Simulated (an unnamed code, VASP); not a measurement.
**NiH2O2: VASP beside the unnamed code**

Aim: how closely do two programs agree when they are given the same cell, functional and k mesh? The cell is taken from a series of runs on this material, whose earlier steps may have relaxed, scaled, displaced or heated it; both programs get it as it stands.

Calculated with the unnamed code; plane waves, with VASP 6.6.1 beside it; PBEsol.

## Step 1: Set-up

The structure is trigonal, space group P-3m1 (No. 164). Conventional cell: a = 3.120 Å, b = 3.120 Å, c = 4.382 Å, α = 90.00°, β = 90.00°, γ = 120.00°. Nearest to Ni lie 6 O at 2.05 Å. H has 1 O at 0.98 Å nearest. Nearest to O lie 1 H at 0.98 Å and 3 Ni at 2.05 Å. Farther neighbours and most contacts between anions are not listed.

## Step 2: unnamed code: zone-centre phonons, PBEsol

The unnamed code runs on its PAW soft_1 files.

Second derivatives magnify differences that forces hide, and they need a tight electronic threshold.

File input.yaml:

```yaml
crystal:
  lattice:
    - [3.1197601623, 0.0, 0.0]
    - [-1.5598800812, 2.7017915543, 0.0]
    - [0.0, 0.0, 4.3824021795]
  atoms:
    - { symbol: Ni, position: [0.0, 0.0, 0.0], spin: 1.73 }
    - { symbol: H, position: [0.3333333333, 0.6666666667, 0.4481432059] }
    - { symbol: H, position: [0.6666666667, 0.3333333333, 0.5518567941] }
    - { symbol: O, position: [0.3333333333, 0.6666666667, 0.2245687898] }
    - { symbol: O, position: [0.6666666667, 0.3333333333, 0.7754312102] }
kpoints:
  mp_grid: { grid: [9, 9, 8] }
hamiltonian:
  xc: pbesol
  pseudopotentials: { kind: paw, paw: { folder: soft_1 }, xc_functional: pbe }
scf:
  occupations: { method: gaussian, width: 0.02 }
output:
  eigenvalues: true
  populations: true
magnetization:
  spin_polarized: true
phonons:
  method: dfpt
  dielectric: true
  rigid_motions: translations
```

Run with:

```bash
dft run input.yaml --threads 8 --pin off --max-ram 16384MiB --backend cpu --events-out ev --progress --plain --runs-dir out
```

Numbers of over 12 decimals in the logs are rounded to 6 here.

The program printed:

```text
Engine: dft, aarch64-unknown-linux-gnu
Pseudopotentials: kind: paw
Pseudopotential: Ni, paw, valence charge 18, recommended cutoff 420 eV (normal), soft_1/Ni.paw
Pseudopotential: H, paw, valence charge 1, recommended cutoff 420 eV (normal), soft_1/H.paw
Pseudopotential: O, paw, valence charge 6, recommended cutoff 420 eV (normal), soft_1/O.paw
Functional definition: PBEsol
  exchange = pbesol_x
  correlation = pbesol_c
Crystal: 5 atoms, lattice volume = 36.939 Å³
Basis set: ecut = 420 eV, 699 PW (Γ), exchange–correlation on 48×48×60 points (8 copies of the dense FFT grid, shifted against one another)
Bands: 22, of which v1, the nominal top of the filled ones, is band 16 counted from 1 (15 counted from 0)
Symmetry: 12 space group operations
Space group: P-3m1 (ITA 164), of the structure as read, at distance tolerance 3.3e-5 Å
Magnetic group: BNS 164.85 (UNI 1315), of the structure as read, at distance tolerance 3.3e-5 Å
k-points: 81 of 648
Non-local potential: Ni, projectors of the file, l = 0: 3, l = 1: 2, l = 2: 3, l = 3: 1
Non-local potential: H, projectors of the file, l = 0: 2, l = 1: 1
Non-local potential: O, projectors of the file, l = 0: 2, l = 1: 2, l = 2: 1
PAW form: soft (Blöchl's): semilocal exchange-correlation on the pseudo side does not see the compensation charge
PAW frozen core: Ni, regenerated for the run's functional, and the local potential with it (the file was generated under x = pbe(κ = 0.804, μ = 0.219515), c = pbe(β = 0.066725))
PAW frozen core: O, regenerated for the run's functional, and the local potential with it (the file was generated under x = pbe(κ = 0.804, μ = 0.219515), c = pbe(β = 0.066725))
PAW one-centre angular grid: Ni, 590 points (default); XC on 64 Gauss nodes
PAW one-centre angular grid: H, 110 points (default); XC on 64 Gauss nodes
PAW one-centre angular grid: O, 110 points (default); XC on 64 Gauss nodes
Initial density: superposition of atomic densities (chi_scale 0.1, normalization cell, long waves kept (reshape's long-wave potential 0.11 eV rms))
Starting moments: Σ|m| = 1.73 μB on 1 of 5 sites
Initial wavefunctions: pseudopotential atomic-orbital guess
Functional: x = pbesol(κ = 0.804, μ = 0.123457), c = pbesol(β = 0.046)
SCF 1 converged in 13 iterations: F = -6957.101329 eV  dr2 = 1.93e-9
  greatest PAW one-centre occupation: 1.002 electrons in one spin orbital (limit 2), on the Ni atom at site 0 (counted from 0), in its partial waves of l = 1
a single point of the input's cell can leave the moments in the input for a lower state (scf.lower_state_search): this run first made a single point of its cell. This run's own SCFs start from the density of the state that the single point found, with the moments in the input. The single point stayed on the moments in the input.
k-points: 185 of 648 (irreducible under 2 space group operations, time reversal used)
Initial density: read from a saved state, or passed on in memory by an earlier SCF of this step, an earlier step, the calling program or the single point that the run made first
Stability of the state it starts from, as read at its close in the collinear treatment: not read negative (Ritz values of 1 − χ₀K, real part plus size of imaginary part, from 0.73 to 0.89, by its mixing steps under the symmetry group of the SCF that read it); its run was given moments
Starting moments: Σ|m| = 1.73 μB on 1 of 5 sites; this step starts from the density that it was given
iter 1 solved again at ethr=4.32e-8 eV; its pass at ethr=3.10e-3 eV (dr2=1.38e-5 eV) is discarded
SCF iter   1: F=—  HF=-6957.101327 eV  |F-HF|=—  |Δ(HF+E_count)|=         —  Δρ=1.31e-6 (↑8.41e-7 ↓1.31e-6)  dr2=3.89e-10  dr2_m=2.13e-10  M=2.000 μB ∫|m|=2.040 μB  β_m=0.65  ethr=4.32e-8  ⟨swp⟩=3.0  Hψ=57504  notcnv=0
eigensolver tolerance schedule: the retry pair's looser diagonalisation over-reported the residual by 35533.87 of it (diagonalisation noise at 0.98 of the residual, at the tolerance the schedule requests for it); recorded, not acted on — ethr = c·dr2/N_el stays at c = 1.0e-1
preconditioner: auto → none  [insulator: Δε(μ)=0.950 eV  Ē_g=14.322 eV  σ=0.020 eV  W_gap=1.00  n_scr=8 (ndim 8)  ℏωp=29.9 eV  f_vac=0.034  D(μ)=0.00/eV (n_scr^D=0)  ε∞_Penn≈5.4]
SCF iter   2: F=—  HF=-6957.101329 eV  |F-HF|=—  |Δ(HF+E_count)|=   2.51e-6  Δρ=1.22e-6 (↑7.40e-7 ↓1.22e-6)  dr2=8.61e-10  dr2_m=6.76e-11  M=2.000 μB ∫|m|=2.040 μB  β_m=0.30  ethr=1.22e-12  ⟨swp⟩=3.3  Hψ=18485  notcnv=0
SCF iter   3: F=—  HF=-6957.101329 eV  |F-HF|=—  |Δ(HF+E_count)|=  2.09e-11  Δρ=6.07e-7 (↑3.55e-7 ↓6.07e-7)  dr2=5.36e-11  dr2_m=6.15e-11  M=2.000 μB ∫|m|=2.040 μB  β_m=0.50  ethr=1.22e-12  ⟨swp⟩=2.0  Hψ=13379  notcnv=0
SCF iter   4: F=—  HF=-6957.101329 eV  |F-HF|=—  |Δ(HF+E_count)|=  9.86e-10  Δρ=3.65e-7 (↑2.16e-7 ↓3.65e-7)  dr2=1.92e-11  dr2_m=2.64e-11  M=2.000 μB ∫|m|=2.040 μB  β_m=0.66  ethr=1.00e-12  ⟨swp⟩=2.4  Hψ=12203  notcnv=0
SCF iter   5: F=—  HF=-6957.101329 eV  |F-HF|=—  |Δ(HF+E_count)|=  1.42e-10  Δρ=3.10e-7 (↑5.84e-8 ↓3.10e-7)  dr2=2.24e-11  dr2_m=1.08e-11  M=2.000 μB ∫|m|=2.040 μB  β_m=0.83  ethr=1.00e-12  ⟨swp⟩=1.0  Hψ=8140  notcnv=0
[...]
preconditioner: auto → none  [insulator: Δε(μ)=0.967 eV  Ē_g=10.042 eV  σ=0.020 eV  W_gap=1.00  n_scr=8 (ndim 8)  ℏωp=29.9 eV  f_vac=0.034  D(μ)=0.00/eV (n_scr^D=0)  ε∞_Penn≈9.9]
SCF iter   2: F=—  HF=-6957.103908 eV  |F-HF|=—  |Δ(HF+E_count)|=   3.69e-6  Δρ=3.17e-4 (↑3.17e-4 ↓2.92e-4)  dr2=4.45e-5  dr2_m=5.85e-7  M=2.000 μB ∫|m|=2.040 μB  β_m=0.63  ethr=1.47e-7
SCF iter   3: F=—  HF=-6957.103977 eV  |F-HF|=—  |Δ(HF+E_count)|=   6.89e-5  Δρ=7.05e-4 (↑3.45e-4 ↓7.05e-4)  dr2=2.87e-4  dr2_m=1.19e-5  M=2.000 μB ∫|m|=2.040 μB  β_m=0.43  ethr=1.39e-7  recentre
SCF iter   4: F=—  HF=-6957.103917 eV  |F-HF|=—  |Δ(HF+E_count)|=   6.06e-5  Δρ=2.88e-5 (↑2.88e-5 ↓1.77e-5)  dr2=1.76e-7  dr2_m=6.70e-8  M=2.000 μB ∫|m|=2.040 μB  β_m=0.51  ethr=1.39e-7
SCF iter   5: F=-6957.103917 eV  HF=-6957.103917 eV  |F-HF|=1.88e-8  |Δ(HF+E_count)|=   6.48e-8  Δρ=1.04e-5 (↑9.08e-6 ↓1.04e-5)  dr2=4.27e-8  dr2_m=1.54e-8  M=2.000 μB ∫|m|=2.040 μB  ethr=5.50e-10
SCF 1 converged in 5 iterations: F = -6957.103917 eV  dr2 = 4.27e-8
DFPT response loops at Γ: mixed as the last ones told, above
SCF converged after 6 iterations
Magnetization: 2.0000 μB (17.0000 up, 15.0000 down)
Absolute magnetization: 2.0365 μB (∫|ρ↑−ρ↓|, with the PAW one-centre terms)
Spin contamination: 0.0027 ħ² per cell (⟨S²⟩ above its minimum at these occupations)
Per-site moments (μB) at R_I (Å): [(1.575982, 0.846666), (0.00132664, 0.404165), (0.00132664, 0.404165), (0.083465, 0.404165), (0.083465, 0.404165)]
Free energy (F): -6957.101329 eV
Harris-Foulkes:  -6957.101329 eV  (|F-HF|=4.55e-12)
Internal energy: -6957.101329 eV  (E = F + TS)
E sigma→0 (E₀):  -6957.101329 eV
Fermi energy:    8.581126 eV
--- Per-component energies (eV) ---
  E_band       = -482.950861
  E_kinetic    = 696.126363
  E_local      = -4885.962982  (includes V_loc(G=0)·N_el)
  E_nonlocal   = -3.078057
  E_hartree    = 2369.835645
  E_xc         = -267.606957
  E_vxc        = -345.032177  (∫ρ·V_xc dr)
  E_paw        = -1938.030762  (= ΣΔE_a)
  E_vpaw       = -684.675838  (= ΣTr[D̂ρ^β])
  E_aug_tail   = 0.000436  (compensation charges beyond the density's cutoff)
  E_ewald      = -2928.652881
  E_core_change = 0.267865  (= ΣΔE_core)
  E_smearing   = -0.000000  (= −TS)
  E_closure    = 0.000000  (closes the sum)
  Σ components = -6957.101329   (vs F -6957.101329, Δ=0.00e0)
--- Band table (eV; the first three rows and the last of 370) ---
  k-point 0 ↑: bands = [... 12 lower, 6.0607, 6.0607, 6.4153, 7.9305, 7.9305, 10.0132, 13.6553, 18.6623, ... 2 higher]
  k-point 1 ↑: bands = [... 12 lower, 6.0614, 6.0614, 6.4060, 7.9571, 7.9571, 10.2642, 13.7818, 18.4429, ... 2 higher]
  k-point 2 ↑: bands = [... 12 lower, 6.0615, 6.0615, 6.3845, 8.0201, 8.0201, 10.9097, 14.0592, 17.9882, ... 2 higher]
  k-point 184 ↓: bands = [... 12 lower, 7.3074, 7.5785, 7.6105, 9.3549, 9.7197, 14.4478, 16.2364, 17.5167, ... 2 higher]
--- Phonons (Γ-DFPT): 6 representative perturbations + reference, on 185 of 648 k-points (Σ response iterations 20) ---
  k mesh reduced under 2 symmetry operations, with k and −k counted as one. Each operation leaves every solved perturbation unchanged. A smaller set is not considered because the run solves the response to a homogeneous field
  ASR residual: 7.754e-5 → 0.000e0 eV/Å²; symmetrization residual: 4.292e-7 eV/Å²
  ASR residual per site (eV/Å²): 7.75e-5 2.22e-5 2.22e-5 4.58e-5 4.58e-5
  Γ frequencies (cm⁻¹): 0.00 0.00 0.00 318.07 318.07 351.80 351.80 395.14 440.77 505.29 505.29 920.24 920.24 3513.95 3560.94
  ε∞ (high-frequency dielectric tensor):
        5.067861     0.000000     0.000000
        0.000000     5.067861     0.000000
        0.000000     0.000000     4.000575
  ε⁰ (static dielectric tensor: ions relaxed, cell fixed):
        8.243906     0.000000    -0.000000
        0.000000     8.243906    -0.000000
       -0.000000    -0.000000     4.897317
  ε⁰ − ε∞ (ionic part):
        3.176045     0.000000    -0.000000
        0.000000     3.176045    -0.000000
       -0.000000    -0.000000     0.896741
  softest optical mode at Γ: 318.07 cm⁻¹; the repairs (sum rule, projections) moved no ω² at Γ by more than (2.78 cm⁻¹)²
  Born effective charges Z* (e; rows j = field, columns β = displacement):
    site 0:
         2.00642    0.00000    0.00000
         0.00000    2.00642    0.00000
         0.00000    0.00000    1.39361
    site 1:
         0.34965    0.00000    0.00000
         0.00000    0.34965    0.00000
         0.00000    0.00000    0.59247
    site 2:
         0.34965    0.00000    0.00000
         0.00000    0.34965    0.00000
         0.00000    0.00000    0.59247
    site 3:
        -1.35286   -0.00000   -0.00000
        -0.00000   -1.35286   -0.00000
        -0.00000   -0.00000   -1.28928
    site 4:
        -1.35286   -0.00000   -0.00000
        -0.00000   -1.35286   -0.00000
        -0.00000   -0.00000   -1.28928
  Z* charge neutrality: 9.773e-4 e pre-enforcement
  solved inside a basis spanned on kpoints, on 10×10×8 k-points, its susceptibility summed on 14×14×8: ε∞ is read to err by 1.3e-2, Z* by 1.9e-2 e (field_mesh: kpoints solves on kpoints); Z* is corrected for what the basis lacks
  optical modes at Γ without the LO–TO term, one row a degenerate level:
      ω (cm⁻¹)  modes    IR ((D/Å)²/amu)
[...]
optical modes at Γ + LO–TO along q̂ = [1.0000, 0.0000, 0.0000]:
      ω (cm⁻¹)  modes    IR ((D/Å)²/amu)
[...]
optical modes at Γ + LO–TO along q̂ = [0.0000, 1.0000, 0.0000]:
      ω (cm⁻¹)  modes    IR ((D/Å)²/amu)
[...]
optical modes at Γ + LO–TO along q̂ = [0.0000, 0.0000, 1.0000]:
      ω (cm⁻¹)  modes    IR ((D/Å)²/amu)
        318.07      2             0.0000
        351.80      2             2.9854
        432.42      1             2.0905
        440.77      1             0.0000
        505.29      2            21.9291
        920.24      2             0.0000
       3513.95      1             0.0000
       3600.22      1            19.5350
--- Löwdin populations: 5 sites ---
  site symbol       q [e]    m [muB]
     0     Ni     16.9079     1.5174
     1      H      0.6444     0.0028
     2      H      0.6444     0.0028
     3      O      6.8004     0.2393
     4      O      6.8004     0.2393
  spilling = 0.006331 (of n_electrons = 32.000000)
```

Run time: 84 s. Hardware: 8 threads of Arm Neoverse V1, shared host; peak memory 2.2 GiB.

In the SCF lines HF is the Harris–Foulkes energy and dr2 the Hartree energy of the density residual, in eV; the loop may stop once dr2 is under the threshold and the program's other checks hold. Hψ counts applications of the Hamiltonian.

(Part 1 of 3 ends here.)

[Lines on the potential files, build, host, timing and source positions are cut from VASP's logs without a mark.]

[Logs are printed without paths, hosts, clocks, repeated set-up lines and the standing remarks that a program may print on its own settings, such as how far it seeks lower states.]

[Hosts, paths, dates, database ids (printed as entryN), source tags and the programs' standing remarks are cut or masked in the printed files.]

[VASP runs that did not converge can be left out without a line of their own.]
